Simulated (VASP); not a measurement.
## Sr2ZnSbN: accuracy against cost in the precision settings and PAW data sets

A convergence test on Sr2ZnSbN: the precision settings and PAW data sets. The series runs use PBE, on a cell relaxed with PBE. The precision settings tried: PREC = Low; PREC = Medium; PREC = Normal; PREC = Single; PREC = Accurate; LREAL = Auto; ADDGRID = .TRUE.; LASPH = .TRUE.. The PAW data sets tried: minimal 64: Sb Sr_sv Zn N; recommended 54: Sb Sr_sv Zn N; gw 64: Sb_d_GW Sr_sv_GW Zn_sv_GW N_GW; hard 64: Sb Sr_sv Zn N_h; soft 64: Sb Sr_sv Zn N_s. The cell is invented: it takes the structure of a Materials Project entry for Sr2ZnSb2 (space group 187 there), with some of its atoms replaced by other elements, volume scaled by an estimate. It may not be a known or stable phase.

Method: PBE; plane waves and PAW (Sb, Sr_sv, Zn, N), in the first sound run; inputs show where later runs differ, in VASP 6.6.1.

Report form: the programs' logs are mostly left out.

**1. The structure**

Before any relaxation, the start is as follows. Symmetry: P-6m2, No. 187, hexagonal system. Conventional cell: a = 4.625 Å, b = 4.625 Å, c = 8.659 Å, α = 90.00°, β = 90.00°, γ = 120.00°. Nearest to Sb lie 3 Zn at 2.67 Å. Sr has 3 N at 3.24 Å nearest. Zn has 3 Sb at 2.67 Å nearest. Nearest to N lie 6 Sr at 3.24 Å. It derives from Sr2ZnSb2. it takes the structure of a Materials Project entry for Sr2ZnSb2 (space group 187 there), with some of its atoms replaced by other elements, volume scaled by an estimate. Farther neighbours and most contacts between anions are not listed.

Structure file:

```xyz
5
Lattice="4.6248 0.0000 0.0000 -2.3124 4.0052 0.0000 0.0000 0.0000 8.6593" Properties=species:S:1:pos:R:3 pbc="T T T"
Sb    0.0000    0.0000    0.0000
Sr    0.0000    2.6701    6.1680
Sr    0.0000    2.6701    2.4913
Zn    2.3124    1.3351    0.0000
N     2.3124    1.3351    4.3296
```

**2. Relaxation of the start cell**

The start need not lie at this functional's minimum. ISIF = 3 frees volume, shape and positions, and EDIFFG sets the threshold on forces and stress at which the search stops. PBE, the usual starting point, adds the gradient of the density.

Input file INCAR:

```
SYSTEM = Sr2ZnSbN
PREC = Accurate
ENCUT = 520
EDIFF = 1E-06
NELM = 100
ISMEAR = -1
SIGMA = 0.05
LREAL = .FALSE.
ALGO = Normal
GGA = PE
LORBIT = 11
LWAVE = .FALSE.
LCHARG = .FALSE.
KPAR = 2
IBRION = 2
NSW = 60
ISIF = 3
EDIFFG = -0.01
```

Input file POSCAR:

```
Sr2ZnSbN
1.0
    4.6247700000      0.0000000000      0.0000000000
   -2.3123850000      4.0051690000      0.0000000000
    0.0000000000      0.0000000000      8.6592980000
Sb Sr Zn N
1 2 1 1
Direct
    0.0000000000      0.0000000000      0.0000000000
    0.3333333300      0.6666666700      0.7122960000
    0.3333333300      0.6666666700      0.2877040000
    0.6666666700      0.3333333300      0.0000000000
    0.6666666700      0.3333333300      0.5000000000
```

Input file KPOINTS:

```
Automatic mesh
0
Gamma
5 5 3
0 0 0
```

Potentials, in the order of the species: Sb, Sr_sv, Zn and N (PBE family, release 64).

Launch:

```console
> mpirun -np 2 vasp_std
```

The job ended after 13 min (2 MPI ranks of AMD EPYC 7R43, shared host; peak memory 0.56 GiB).

The gap is read on the k-mesh alone, so it is an upper bound where the band edges lie off the mesh. After so large a change of volume the plane waves of the start cell no longer fit, so the final stress carries a basis-set error. The run keeps the 12 symmetry operations of its start, so it cannot find a distortion of lower symmetry.

Step by step:

```
step  energy less that of the first step (eV)  largest force (eV/Å)  pressure (GPa)  volume (Å³)
   1                                   0.0000                1.3594           -5.68       160.40
   2                                  -0.8266                1.7083           -1.94       135.41
   3                                  -0.9404                1.8041            2.93       121.99
   4                                  -0.9506                1.7995            1.63       124.81
   5                                  -1.2070                0.5149            1.88       122.84
   6                                  -1.2146                0.1869            2.01       122.45
   7                                  -1.3094                0.0639            0.04       128.36
   8                                  -1.3241                0.0020           -1.24       133.39
   9                                  -1.3367                0.1443            0.13       131.83
  10                                  -1.3444                0.0899           -0.43       132.43
  11                                  -1.3469                0.0221            0.09       130.84
  12                                  -1.3470                0.0050            0.00       131.08
```

```
conventional cell, symmetrised  before  after   change
                         a (Å)   4.625  4.228   -8.6 %
                         b (Å)   4.625  4.228   -8.6 %
                         c (Å)   8.659  8.468   -2.2 %
              volume (Å³/atom)   32.08  26.22  -18.3 %
```

The atoms that moved most (Å, as changes of fractional coordinates times the final cell):

```
atom     dx     dy      dz  length
 Sr2  0.000  0.000  -0.319   0.319
 Sr3  0.000  0.000   0.319   0.319
```

The relaxed structure:

```cif
data_structure
_symmetry_space_group_name_H-M 'P 1'
_symmetry_Int_Tables_number 1
_cell_length_a 4.2277
_cell_length_b 4.2277
_cell_length_c 8.4681
_cell_angle_alpha 90.000
_cell_angle_beta 90.000
_cell_angle_gamma 120.000
_cell_volume 131.08
loop_
_atom_site_label
_atom_site_type_symbol
_atom_site_fract_x
_atom_site_fract_y
_atom_site_fract_z
_atom_site_occupancy
Sb1 Sb 0.00000 0.00000 0.00000 1
Sr2 Sr 0.33333 0.66667 0.67468 1
Sr3 Sr 0.33333 0.66667 0.32532 1
Zn4 Zn 0.66667 0.33333 0.00000 1
N5 N 0.66667 0.33333 0.50000 1
```

Numbers from this step:

```
electrons                       : 42
bands                           : 25
irreducible k-points            : 10
symmetry operations             : 12
free energy (TOTEN)             : -18.36 eV
energy at zero smearing         : -18.36 eV
Fermi energy                    : 3.436 eV
pressure                        : -0.004221 GPa
metallic                        : no
valence top at k                : 0, 0, 0
conduction bottom at k          : 0.4, 0.2, 0.3333
least direct gap at k           : 0, 0, 0
SCF cycles over all ionic steps : 124
gap on the k-mesh               : 0.7210 eV
least direct gap on the k-mesh  : 1.006 eV
```

It ends with a largest force of 0.005 eV/Å and a pressure of 0.00 GPa.

**3. Second relaxation**

A relaxation keeps the plane waves of the cell it began with, so it is repeated from the new cell, on a basis made for it.

INCAR is that of step 2.

Input file POSCAR:

```
Sr2ZnSbN
1.0
    4.2277419471      0.0000000000      0.0000000000
   -2.1138709735      3.6613324356      0.0000000000
    0.0000000000      0.0000000000      8.4681219640
Sb Sr Zn N
1 2 1 1
Direct
    0.0000000000      0.0000000000      0.0000000000
    0.3333333300      0.6666666700      0.6746755888
    0.3333333300      0.6666666700      0.3253244112
    0.6666666700      0.3333333300      0.0000000000
    0.6666666700      0.3333333300      0.5000000000
```

KPOINTS is that of step 2.

Launch:

```console
> mpirun -np 2 vasp_std
```

Run time: 56 s. Hardware: 2 MPI ranks; peak memory 0.44 GiB.

Little changed from the start: no atom moved by 0.005 Å and no cell edge by 0.1 %.

A gap read on the k-mesh alone can miss the band edges.

This step gave:

```yaml
free_energy_toten: -18.35 eV
energy_at_zero_smearing: -18.35 eV
pressure: 0.02747 GPa
scf_cycles_over_all_ionic_steps: 15
gap_on_the_k_mesh: 0.7209 eV
```

It ends with a largest force of 0.005 eV/Å and a pressure of 0.03 GPa. The volume moved by under 0.01 %: the run met its threshold at the first step.

**4. Precision settings: PREC = Low**

PREC sets the FFT grids, and LREAL, ADDGRID and LASPH trade speed for accuracy.

Input file INCAR:

```
SYSTEM = Sr2ZnSbN
PREC = Low
ENCUT = 520
EDIFF = 1E-06
NELM = 100
ISMEAR = -1
SIGMA = 0.05
LREAL = .FALSE.
ALGO = Normal
GGA = PE
LORBIT = 11
LWAVE = .FALSE.
LCHARG = .FALSE.
KPAR = 2
ISIF = 2
```

POSCAR is that of step 3.

KPOINTS is that of step 3.

Launch:

```console
> mpirun -np 2 vasp_std
```

Elapsed: 26 s, on 2 MPI ranks; peak memory 0.24 GiB; 37 s of CPU time.

Spin-orbit coupling is off here; with elements this heavy it splits and shifts levels by tenths of an eV or more.

This step gave:

| Quantity | Value |
| --- | --- |
| SCF cycles | 15 |
| free energy (TOTEN) | -18.36 eV |
| energy at zero smearing | -18.36 eV |
| Fermi energy | 3.437 eV |
| pressure | 0.01638 GPa |
| gap on the k-mesh | 0.7215 eV |
| least direct gap on the k-mesh | 1.007 eV |

The series starts at -3.6717 eV an atom and 0.02 GPa, after 15 cycles in 26 s.

**5. Precision settings: PREC = Medium**

Changes to INCAR since step 4:

```diff
@@ -1,3 +1,3 @@
 SYSTEM = Sr2ZnSbN
-PREC = Low
+PREC = Medium
 ENCUT = 520
```

POSCAR is that of step 4.

KPOINTS is that of step 4.

Launch:

```console
> mpirun -np 2 vasp_std
```

It took 30 s on 2 MPI ranks; peak memory 0.26 GiB; 42 s of CPU time.

Against the first of the series the energy moves by +0.54 meV an atom and the pressure by +0.01 GPa, after 15 cycles in 30 s.

**6. Precision settings: PREC = Normal**

Changes to INCAR since step 5:

```diff
@@ -1,3 +1,3 @@
 SYSTEM = Sr2ZnSbN
-PREC = Medium
+PREC = Normal
 ENCUT = 520
```

POSCAR is that of step 5.

KPOINTS is that of step 5.

Launch:

```console
> mpirun -np 2 vasp_std
```

Elapsed: 30 s, on 2 MPI ranks; peak memory 0.32 GiB; 43 s of CPU time.

Against the first of the series the energy moves by +0.73 meV an atom and the pressure by +0.02 GPa, after 15 cycles in 30 s.

**7. Precision settings: PREC = Single**

Changes to INCAR since step 6:

```diff
@@ -1,3 +1,3 @@
 SYSTEM = Sr2ZnSbN
-PREC = Normal
+PREC = Single
 ENCUT = 520
```

POSCAR is that of step 6.

KPOINTS is that of step 6.

Launch:

```console
> mpirun -np 2 vasp_std
```

Run time: 38 s. Hardware: 2 MPI ranks; peak memory 0.27 GiB.

Against the first of the series the energy moves by +0.40 meV an atom and the pressure by +0.02 GPa, after 15 cycles in 38 s.

**8. Precision settings: PREC = Accurate**

Changes to INCAR since step 7:

```diff
@@ -1,3 +1,3 @@
 SYSTEM = Sr2ZnSbN
-PREC = Single
+PREC = Accurate
 ENCUT = 520
```

POSCAR is that of step 7.

KPOINTS is that of step 7.

Launch:

```console
> mpirun -np 2 vasp_std
```

The job ended after 46 s (2 MPI ranks; peak memory 0.46 GiB).

Against the first of the series the energy moves by +0.73 meV an atom and the pressure by +0.01 GPa, after 15 cycles in 46 s.

**9. Precision settings: LREAL = Auto**

Changes to INCAR since step 8:

```diff
@@ -7,3 +7,3 @@
 SIGMA = 0.05
-LREAL = .FALSE.
+LREAL = Auto
 ALGO = Normal
```

POSCAR is that of step 8.

KPOINTS is that of step 8.

Launch:

```console
> mpirun -np 2 vasp_std
```

Elapsed: 58 s, on 2 MPI ranks; peak memory 0.43 GiB; 87 s of CPU time.

Against PREC = Accurate, on which this run builds, the energy moves by -0.22 meV an atom and the pressure by -0.01 GPa, after 15 cycles in 58 s.

**10. Precision settings: ADDGRID on**

Changes to INCAR since step 9:

```diff
@@ -7,3 +7,3 @@
 SIGMA = 0.05
-LREAL = Auto
+LREAL = .FALSE.
 ALGO = Normal
@@ -15 +15,2 @@
 ISIF = 2
+ADDGRID = .TRUE.
```

POSCAR is that of step 9.

KPOINTS is that of step 9.

Launch:

```console
> mpirun -np 2 vasp_std
```

The job ended after 81 s (2 MPI ranks; peak memory 0.68 GiB).

Against PREC = Accurate, on which this run builds, the energy stays within 0.01 meV an atom and the pressure within 0.01 GPa, after 15 cycles in 81 s.

**11. Precision settings: LASPH on**

Changes to INCAR since step 10:

```diff
@@ -15,2 +15,2 @@
 ISIF = 2
-ADDGRID = .TRUE.
+LASPH = .TRUE.
```

POSCAR is that of step 10.

KPOINTS is that of step 10.

Launch:

```console
> mpirun -np 2 vasp_std
```

Run time: 47 s. Hardware: 2 MPI ranks; peak memory 0.45 GiB; 72 s of CPU time.

Against PREC = Accurate, on which this run builds, the energy moves by -0.61 meV an atom and the pressure by -0.01 GPa, after 15 cycles in 47 s.

**12. The precision settings series as a table**

This step: convergence of PBE results with the precision; plane waves and PAW; invented cell (VASP 6.6.1).

No new run; the numbers come from the runs before.

Differences are taken from the run with PREC = Normal. Results of the series, by row:

```
         setting     status  energy less the reference (meV/atom)  pressure (GPa)  largest force difference (meV/Å)  gap (eV)  SCF cycles  wall time (s)
      PREC = Low  converged                                -0.731         0.01638                             1.101    0.7215          15             26
   PREC = Medium  converged                                -0.188         0.02719                             0.094     0.721          15             30
   PREC = Normal  converged                                     0         0.03237                                 0    0.7209          15           30.1
   PREC = Single  converged                               -0.3331         0.03554                             0.549    0.7211          15             38
 PREC = Accurate  converged                             -0.003136         0.02747                             0.058    0.7209          15             46
    LREAL = Auto  converged                               -0.2248         0.01513                             0.108    0.7209          15             58
ADDGRID = .TRUE.  converged                               0.00165         0.02717                              0.06    0.7209          15           81.1
  LASPH = .TRUE.  converged                               -0.6131         0.01854                             0.065    0.7245          15             47
```

**13. PAW data sets: minimal 64: Sb Sr sv Zn N, PAW release PBE 64**

This step: PBE; plane waves and PAW (Sb, Sr_sv, Zn, N); invented cell (VASP 6.6.1).

Data sets differ in which electrons are valence and how hard the partial waves are.

Changes to INCAR since step 11:

```diff
@@ -15,2 +15 @@
 ISIF = 2
-LASPH = .TRUE.
```

POSCAR is that of step 11.

KPOINTS is that of step 11.

Launch:

```console
> mpirun -np 2 vasp_std
```

Elapsed: 38 s, on 2 MPI ranks; peak memory 0.47 GiB.

This step gave:

```yaml
free_energy_toten: -18.35 eV
energy_at_zero_smearing: -18.35 eV
pressure: 0.02747 GPa
gap_on_the_k_mesh: 0.7209 eV
least_direct_gap_on_the_k_mesh: 1.006 eV
```

The series starts at -3.6710 eV an atom and 0.03 GPa, after 15 cycles in 38 s.

**14. PAW data sets: recommended 54: Sb Sr sv Zn N, PAW release PBE 54**

INCAR is that of step 13.

POSCAR is that of step 13.

KPOINTS is that of step 13.

The projector-augmented-wave data sets are Sb, Sr_sv, Zn and N (PBE family, release 54).

Launch:

```console
> mpirun -np 2 vasp_std
```

Elapsed: 44 s, on 2 MPI ranks; peak memory 0.46 GiB.

With 42 valence electrons the pressure is 0.03 GPa, +0.00 GPa from the first of the series, after 15 cycles in 44 s.

**15. PAW data sets: GW 64: Sb d GW Sr sv GW Zn sv GW N GW, PAW release PBE 64**

This step: PBE; plane waves and PAW (Sb_d_GW, Sr_sv_GW, Zn_sv_GW, N_GW); invented cell (VASP 6.6.1).

Changes to INCAR since step 14:

```diff
@@ -2,3 +2,3 @@
 PREC = Accurate
-ENCUT = 520
+ENCUT = 550
 EDIFF = 1E-06
```

POSCAR is that of step 14.

KPOINTS is that of step 14.

The projector-augmented-wave data sets are Sb_d_GW, Sr_sv_GW, Zn_sv_GW and N_GW (PBE family, release 64).

Launch:

```console
> mpirun -np 2 vasp_std
```

The job ended after 95 s (2 MPI ranks; peak memory 0.52 GiB; 2.5 min of CPU time).

With 60 valence electrons the pressure is -0.49 GPa, -0.52 GPa from the first of the series, after 17 cycles in 95 s.

**16. PAW data sets: hard 64: Sb Sr sv Zn N h, PAW release PBE 64**

This step: PBE; plane waves and PAW (Sb, Sr_sv, Zn, N_h); invented cell (VASP 6.6.1).

Changes to INCAR since step 15:

```diff
@@ -2,3 +2,3 @@
 PREC = Accurate
-ENCUT = 550
+ENCUT = 990
 EDIFF = 1E-06
```

POSCAR is that of step 15.

KPOINTS is that of step 15.

PAW data sets: Sb, Sr_sv, Zn and N_h (PBE family, release 64).

Launch:

```console
> mpirun -np 2 vasp_std
```

It took 2.4 min on 2 MPI ranks; peak memory 0.94 GiB; 3.8 min of CPU time.

With 42 valence electrons the pressure is 0.03 GPa, -0.00 GPa from the first of the series, after 15 cycles in 2.4 min.

**17. PAW data sets: soft 64: Sb Sr sv Zn N s, PAW release PBE 64**

This step: PBE; plane waves and PAW (Sb, Sr_sv, Zn, N_s); invented cell (VASP 6.6.1).

Changes to INCAR since step 16:

```diff
@@ -2,3 +2,3 @@
 PREC = Accurate
-ENCUT = 990
+ENCUT = 400
 EDIFF = 1E-06
```

POSCAR is that of step 16.

KPOINTS is that of step 16.

PAW data sets: Sb, Sr_sv, Zn and N_s (PBE family, release 64).

Launch:

```console
> mpirun -np 2 vasp_std
```

Run time: 31 s. Hardware: 2 MPI ranks; peak memory 0.35 GiB.

With 42 valence electrons the pressure is -0.08 GPa, -0.11 GPa from the first of the series, after 16 cycles in 31 s.

**18. The PAW data sets series as a table**

This step: convergence of PBE results with the datasets; plane waves and PAW; invented cell (VASP 6.6.1).

Derived from the runs above.

Differences are taken from the run with minimal 64: Sb Sr_sv Zn N. Results of the series, by row:

```
                                      setting     status  pressure (GPa)  largest force difference (meV/Å)  gap (eV)  SCF cycles  wall time (s)
            minimal 64: Sb Sr_sv Zn N, 520 eV  converged         0.02747                                 0    0.7209          15             38
        recommended 54: Sb Sr_sv Zn N, 520 eV  converged         0.02747                                 0    0.7209          15             44
gw 64: Sb_d_GW Sr_sv_GW Zn_sv_GW N_GW, 550 eV  converged         -0.4908                             25.73    0.7316          17           95.1
             hard 64: Sb Sr_sv Zn N_h, 990 eV  converged         0.02648                               0.6    0.7219          15          144.1
             soft 64: Sb Sr_sv Zn N_s, 400 eV  converged        -0.07849                             0.343    0.7213          16             31
```

**19. What came out**

* spread of the pressure over the precision settings: 0.0204 GPa
* spread of the energy over the precision settings: 0.733 meV/atom
* spread of the pressure over the PAW data sets: 0.518 GPa

Among the precision settings, PREC = Low moves the energy most against PREC = Accurate (-0.7 meV an atom), and LREAL = Auto the pressure (-0.01 GPa). The fastest converged run is PREC = Low, at 26 s against 46 s; on a shared host such times are rough. LREAL = Auto is slower here: projection in real space pays only in large cells. The choice of data set moves the pressure between -0.49 GPa (gw 64: Sb_d_GW Sr_sv_GW Zn_sv_GW N_GW) and 0.03 GPa (minimal 64: Sb Sr_sv Zn N); the cutoffs differ too (400, 520, 550 and 990 eV). The gap moves by up to 0.01 eV. Data sets differ in their zero of energy, so energies are not compared.

[Lines on the potential files, build, host, timing and source positions are cut from VASP's logs without a mark.]

[Logs are printed without paths, hosts, clocks, repeated set-up lines and the standing remarks that a program may print on its own settings, such as how far it seeks lower states.]

[Hosts, paths, dates, database ids (printed as entryN), source tags and the programs' standing remarks are cut or masked in the printed files.]

[A measured line is paired with the nearest computed mode of its activity, which favours agreement.]

[In band tables of VASP the shares of atoms and orbitals are scaled to a sum of 1 inside the atoms' spheres.]
